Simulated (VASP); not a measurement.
# InClO in VASP: reference runs

How does InClO come out in PBE? The cell is run as given.

Program: VASP 6.6.1. These are calculated values, not measurements. Logs are shortened: lines on timing, memory, paths and dates and some standing lists are left out, and cuts for length are marked.

## Step 1: The cell of the first run

The cell holds a slab with vacuum, 12 atoms: a = 3.548 Å, b = 4.100 Å, c = 29.002 Å, α = 90.00°, β = 90.00°, γ = 90.00°.

## Step 2: Single point, PBE (the (0 0 1) slab of InClO, cut from the database cell, not relaxed)

Input file INCAR:

```
SYSTEM = InClO
PREC = Accurate
ENCUT = 520
EDIFF = 1E-7
ISMEAR = -1
SIGMA = 0.05
LREAL = .FALSE.
LASPH = .TRUE.
NELM = 80
ALGO = Normal
ISIF = 2
LWAVE = .FALSE.
LCHARG = .FALSE.
LDIPOL = .TRUE.
IDIPOL = 3
DIPOL = 0.5 0.5 0.500
GGA = PE
NBANDS = 64
```

Input file KPOINTS:

```
Automatic mesh
0
G
  8 7 1
  0 0 0
```

Input file POSCAR:

```
InClO
1.0
    3.5480108900      0.0000000000      0.0000000000
    0.0000000000      4.1000103300      0.0000000000
    0.0000000000      0.0000000000     29.0021375083
Cl In O
4 4 4
Direct
    0.0000000000      0.5000000000      0.2586016289
    0.5000000000      0.0000000000      0.4515656687
    0.0000000000      0.5000000000      0.5484343313
    0.5000000000      0.0000000000      0.7413983711
    0.5000000000      0.5000000000      0.3207422008
    0.0000000000      0.0000000000      0.3894250968
    0.5000000000      0.5000000000      0.6105749032
    0.0000000000      0.0000000000      0.6792577992
    0.5000000000      0.0000000000      0.3421767725
    0.0000000000      0.5000000000      0.3679905251
    0.5000000000      0.0000000000      0.6320094749
    0.0000000000      0.5000000000      0.6578232275
```

Potentials or basis: VASP PAW PBE potentials, release 64 (Cl, In_d, O).

Run with:

```sh
> cat potpaw_PBE.64/Cl/POTCAR potpaw_PBE.64/In_d/POTCAR potpaw_PBE.64/O/POTCAR > POTCAR
> mpirun -np 1 vasp_std > vasp.out
```

OUTCAR:

```text
SYSTEM = InClO
   PREC = Accurate
   ENCUT = 520
   EDIFF = 1E-7
   ISMEAR = -1
   LREAL = .FALSE.
   LASPH = .TRUE.
   NELM = 80
   ISIF = 2
   GGA = PE

 ion  position               nearest neighbor table
   1  0.000  0.500  0.259-   5 2.53   5 2.53
   2  0.500  0.000  0.452-   6 2.53   6 2.53
   3  0.000  0.500  0.548-   7 2.53   7 2.53
   4  0.500  0.000  0.741-   8 2.53   8 2.53
   5  0.500  0.500  0.321-   9 2.14   9 2.14  10 2.24  10 2.24   1 2.53   1 2.53   6 3.36   6 3.36
                             6 3.36   6 3.36
   6  0.000  0.000  0.389-  10 2.14  10 2.14   9 2.24   9 2.24   2 2.53   2 2.53   5 3.36   5 3.36
                             5 3.36   5 3.36
   7  0.500  0.500  0.611-  11 2.14  11 2.14  12 2.24  12 2.24   3 2.53   3 2.53   8 3.36   8 3.36
                             8 3.36   8 3.36
   8  0.000  0.000  0.679-  12 2.14  12 2.14  11 2.24  11 2.24   4 2.53   4 2.53   7 3.36   7 3.36
                             7 3.36   7 3.36
   9  0.500  0.000  0.342-   5 2.14   5 2.14   6 2.24   6 2.24
  10  0.000  0.500  0.368-   6 2.14   6 2.14   5 2.24   5 2.24
  11  0.500  0.000  0.632-   7 2.14   7 2.14   8 2.24   8 2.24
  12  0.000  0.500  0.658-   8 2.14   8 2.14   7 2.24   7 2.24

  LATTYP: Found a simple orthorhombic cell.
 ALAT       =     3.5480108900
 B/A-ratio  =     1.1555799734
 C/A-ratio  =     8.1741963053

  Lattice vectors:

 A1 = (   3.5480108900,   0.0000000000,   0.0000000000)
 A2 = (   0.0000000000,   4.1000103300,   0.0000000000)
 A3 = (   0.0000000000,   0.0000000000,  29.0021375083)

Analysis of symmetry for initial positions (statically):
=====================================================================
 Subroutine PRICEL returns:
 Original cell was already a primitive cell.

 Routine SETGRP: Setting up the symmetry group for a
 simple orthorhombic supercell.

 Subroutine GETGRP returns: Found  8 space group operations
 (whereof  4 operations were pure point group operations)
 out of a pool of  8 trial point group operations.

The static configuration has the point symmetry C_2v.
 The point group associated with its full space group is D_2h.

Analysis of symmetry for dynamics (positions and initial velocities):
=====================================================================
 Subroutine PRICEL returns:
 Original cell was already a primitive cell.

 Routine SETGRP: Setting up the symmetry group for a
 simple orthorhombic supercell.

 Subroutine GETGRP returns: Found  8 space group operations
 (whereof  4 operations were pure point group operations)
 out of a pool of  8 trial point group operations.

The dynamic configuration has the point symmetry C_2v.
 The point group associated with its full space group is D_2h.

 Subroutine INISYM returns: Found  8 space group operations
 (whereof  4 operations are pure point group operations),
 and found     1 'primitive' translations

----------------------------------------------------------------------------------------

                                     Primitive cell

  volume of cell :     421.8907

  direct lattice vectors                    reciprocal lattice vectors
     3.548010890  0.000000000  0.000000000     0.281848064  0.000000000  0.000000000
     0.000000000  4.100010330  0.000000000     0.000000000  0.243901825  0.000000000
     0.000000000  0.000000000 29.002137508     0.000000000  0.000000000  0.034480217

  length of vectors
     3.548010890  4.100010330 29.002137508     0.281848064  0.243901825  0.034480217

  position of ions in fractional coordinates (direct lattice)
     0.000000000  0.500000000  0.258601629
     0.500000000  0.000000000  0.451565669
     0.000000000  0.500000000  0.548434331
     0.500000000  0.000000000  0.741398371
     0.500000000  0.500000000  0.320742201
     0.000000000  0.000000000  0.389425097
     0.500000000  0.500000000  0.610574903
     0.000000000  0.000000000  0.679257799
     0.500000000  0.000000000  0.342176772
     0.000000000  0.500000000  0.367990525
     0.500000000  0.000000000  0.632009475
     0.000000000  0.500000000  0.657823228

  ion indices of the primitive-cell ions
   primitive index   ion index
                 1           1
                 2           2
                 3           3
                 4           4
                 5           5
                 6           6
                 7           7
                 8           8
                 9           9
                10          10
                11          11
                12          12

----------------------------------------------------------------------------------------

 KPOINTS: Automatic mesh

Automatic generation of k-mesh.
 Grid dimensions read from file:
 generate k-points for:    8    7    1

 Generating k-lattice:

  Cartesian coordinates                     Fractional coordinates (reciprocal lattice)
     0.035231008  0.000000000  0.000000000     0.125000000  0.000000000  0.000000000
     0.000000000  0.034843118  0.000000000     0.000000000  0.142857143  0.000000000
     0.000000000  0.000000000  0.034480217     0.000000000  0.000000000  1.000000000

  Length of vectors
     0.035231008  0.034843118  0.034480217

  Shift w.r.t. Gamma in fractional coordinates (k-lattice)
     0.000000000  0.000000000  0.000000000

 Subroutine IBZKPT returns following result:
 ===========================================

 Found     20 irreducible k-points:

 Following reciprocal coordinates:
            Coordinates               Weight
  0.000000  0.000000  0.000000      1.000000
  0.125000  0.000000  0.000000      2.000000
  0.250000  0.000000  0.000000      2.000000
  0.375000  0.000000  0.000000      2.000000
  0.500000  0.000000  0.000000      1.000000
  0.000000  0.142857  0.000000      2.000000
[... 12 lines left out ...]
  0.375000  0.428571  0.000000      4.000000
  0.500000  0.428571  0.000000      2.000000
   k-points           NKPTS =     20   k-points in BZ     NKDIM =     20   number of bands    NBANDS=     64
   number of dos      NEDOS =    301   number of ions     NIONS =     12
   total plane-waves  NPLWV = 181440
   dimension x,y,z NGX =    28 NGY =   30 NGZ =  216
   dimension x,y,z NGXF=    56 NGYF=   60 NGZF=  432
   ions per type =               4   4   4
   NGX,Y,Z   is equivalent  to a cutoff of  13.12, 12.16, 12.38 a.u.
   NGXF,Y,Z  is equivalent  to a cutoff of  26.24, 24.33, 24.76 a.u.
 SYSTEM =  InClO
   PREC   = accura    normal or accurate (medium, high low for compatibility)
   ISTART =      0    job   : 0-new  1-cont  2-samecut
   ICHARG =      2    charge: 1-file 2-atom 10-const
   ISPIN  =      1    spin polarized calculation?
   LNONCOLLINEAR =      F non collinear calculations
   LSORBIT =      F    spin-orbit coupling
   LASPH  =      T    aspherical Exc in radial PAW
   ENCUT  =  520.0 eV  38.22 Ry    6.18 a.u.   6.60  7.62 53.92*2*pi/ulx,y,z
   NELM   =     80;   NELMIN=  2; NELMDL= -5     # of ELM steps
   EDIFF  = 0.1E-06   stopping-criterion for ELM
   LREAL  =      F    real-space projection
   EDIFFG = 0.1E-05   stopping-criterion for IOM
   NSW    =      0    number of steps for IOM
   IBRION =     -1    ionic relax: 0-MD 1-quasi-New 2-CG
   NFREE  =      0    steps in history (QN), initial steepest desc. (CG)
   ISIF   =      2    stress and relaxation
   ISYM   =      2    0-nonsym 1-usesym 2-fastsym
   POTIM  = 0.5000    time-step for ionic-motion
   TEBEG  =    0.0;   TEEND  =   0.0 temperature during run
   PSTRESS=    0.0 pullay stress
   NELECT =     104.0000    total number of electrons
   NUPDOWN=      -1.0000    fix difference up-down
   EMIN   =  10.00;   EMAX   =-10.00  energy-range for DOS
   EFERMI =   0.00;   METHOD = LEGACY
   ISMEAR =    -1;   SIGMA  =   0.05  broadening in eV -4-tet -1-fermi 0-gaus
   EFERMI_NEDOS =   21; number of points for ismear=-14 and -15
   IALGO  =     38    algorithm
   IMIX   =      4    mixing-type and parameters
     AMIX     =   0.40;   BMIX     =  1.00
     AMIX_MAG =   1.60;   BMIX_MAG =  1.00
  volume/ion in A,a.u.               =      35.16       237.25
  Fermi-wavevector in a.u.,A,eV,Ry     =   1.026485  1.939776 14.336073  1.053672
  Thomas-Fermi vector in A             =   2.160380
   LORBIT       =      0    0 simple, 1 ext, 2 COOP (PROOUT), +10 PAW based schemes
   GGA     = PE    functional components
   LHFCALC =     F    Hartree Fock is set to
   AEXX    =    0.0000 exact exchange contribution
   IVDW    =     0    specifies the selected vdW correction
   LEPSILON=     F    determine dielectric tensor
   LRPA    =     F    only Hartree local field effects (RPA)
 non-spin polarized calculation
  energy-cutoff  :      520.00
  volume of cell :      421.89
 maximum number of plane-waves:     11401
 NGX is ok and might be reduce to    28
   NGX = 13   NGY = 15   NGZ =107

 dipolmoment           0.000000      0.000000      0.000000 electrons x Angstroem

 number of electron     103.9999975 magnetization

 dipolmoment           0.000000      0.000000     -0.000000 electrons x Angstroem

 Free energy of the ion-electron system (eV)
  ---------------------------------------------------
  ext. energy  EPLUGINS =         0.00000000
  ---------------------------------------------------
  free energy    TOTEN  =       -53.93353119 eV

  energy without entropy =      -53.93353119  energy(sigma->0) =      -53.93353119

 E-fermi :  -0.9800     XC(G=0):  -5.4881

 val. band max:       -2.1406803714   @ k =   0.3750   0.4286   0.0000
 cond. band min:       0.5149618428   @ k =   0.0000   0.0000   0.0000
 fundamental gap:      2.6556422142
 Fermi energy:        -0.9799521214

 k-point     1 :       0.0000    0.0000    0.0000
  band No.  band energies     occupation
      1     -19.4887      2.00000
      2     -19.4885      2.00000
      3     -18.7194      2.00000
      4     -18.7193      2.00000
      5     -15.9658      2.00000
      6     -15.9033      2.00000
[... 56 lines left out ...]
     63       6.2602      0.00000
     64       6.5831      0.00000

 k-point     2 :       0.1250    0.0000    0.0000
  band No.  band energies     occupation
      1     -19.4480      2.00000
      2     -19.4478      2.00000
      3     -18.7392      2.00000
      4     -18.7392      2.00000
      5     -15.9736      2.00000
      6     -15.9156      2.00000
[... 56 lines left out ...]
     63       6.2094      0.00000
     64       6.5269      0.00000

 k-point     3 :       0.2500    0.0000    0.0000
  band No.  band energies     occupation
      1     -19.3399      2.00000
      2     -19.3398      2.00000
      3     -18.8028      2.00000
      4     -18.8028      2.00000
      5     -15.9708      2.00000
      6     -15.9260      2.00000
[... 1128 lines left out ...]
     63       7.0222      0.00000
     64       7.0326      0.00000

 k-point    20 :       0.5000    0.4286    0.0000
  band No.  band energies     occupation
      1     -18.7798      2.00000
      2     -18.7798      2.00000
      3     -18.7797      2.00000
      4     -18.7797      2.00000
      5     -15.8349      2.00000
      6     -15.8349      2.00000
[... 56 lines left out ...]
     63       7.1615      0.00000
     64       7.1615      0.00000

------------------------ aborting loop because EDIFF is reached ----------------------------------------

 vacuum level on the upper side and lower side of the slab       (xc-potential included)        -0.078        -0.078

  FORCE on cell =-STRESS in cart. coord.  units (eV):
  Direction    XX          YY          ZZ          XY          YZ          ZX
  --------------------------------------------------------------------------------------
  -------------------------------------------------------------------------------------
  Total        4.1895447      5.0022410      3.9915875      0.0000000      0.0000000      0.0000000
  in kB       15.9102683     18.9965744     15.1585039      0.0000000      0.0000000      0.0000000
  external PRESSURE =      16.6884488 kB  Pullay stress =       0.0000000 kB

 VOLUME and BASIS-vectors are now :
 -----------------------------------------------------------------------------
  energy-cutoff  :      520.00
  volume of cell :      421.89
      direct lattice vectors                 reciprocal lattice vectors
     3.548010890  0.000000000  0.000000000     0.281848064  0.000000000  0.000000000
     0.000000000  4.100010330  0.000000000     0.000000000  0.243901825  0.000000000
     0.000000000  0.000000000 29.002137508     0.000000000  0.000000000  0.034480217

 POSITION                                       TOTAL-FORCE (eV/Angst)
 -----------------------------------------------------------------------------------
      0.00000      2.05001      7.50000         0.000000      0.000000     -0.270423
      1.77401      0.00000     13.09637         0.000000      0.000000      0.209935
      0.00000      2.05001     15.90577         0.000000      0.000000     -0.209935
      1.77401      0.00000     21.50214         0.000000      0.000000      0.270423
      1.77401      2.05001      9.30221         0.000000      0.000000     -0.221352
      0.00000      0.00000     11.29416         0.000000      0.000000      0.216197
      1.77401      2.05001     17.70798         0.000000      0.000000     -0.216197
      0.00000      0.00000     19.69993         0.000000      0.000000      0.221352
      1.77401      0.00000      9.92386         0.000000      0.000000     -0.038772
      0.00000      2.05001     10.67251         0.000000      0.000000      0.038714
      1.77401      0.00000     18.32963         0.000000      0.000000     -0.038714
      0.00000      2.05001     19.07828         0.000000      0.000000      0.038772
 -----------------------------------------------------------------------------------
    total drift:                                0.000000      0.000000      0.000000

  FREE ENERGIE OF THE ION-ELECTRON SYSTEM (eV)
  ---------------------------------------------------
  free  energy   TOTEN  =       -53.9335311904 eV

  energy  without entropy=      -53.9335311904  energy(sigma->0) =      -53.93353119

 vacuum level on the upper side and lower side of the slab         5.460         5.460
```

Run time: 11 min. Hardware: 1 thread of Intel Xeon 6975P-C (Granite Rapids), shared host; peak memory 0.66 GiB.

What came out:

```yaml
Free_energy: -53.9335 eV
Largest_force: 0.270 eV/Å
Band_gap_on_the_k_mesh: 2.66 eV, indirect (least direct gap 2.89 eV)
```

Forces in eV/Å, atoms in the order of the input:
```
Cl   0.000  0.000 -0.270
Cl   0.000  0.000  0.210
Cl   0.000  0.000 -0.210
Cl   0.000  0.000  0.270
In   0.000  0.000 -0.221
In   0.000  0.000  0.216
In   0.000  0.000 -0.216
In   0.000  0.000  0.221
O    0.000  0.000 -0.039
O    0.000  0.000  0.039
O    0.000  0.000 -0.039
O    0.000  0.000  0.039
```

Caveat: spin-orbit coupling is left out, which moves the levels of the heavy elements.
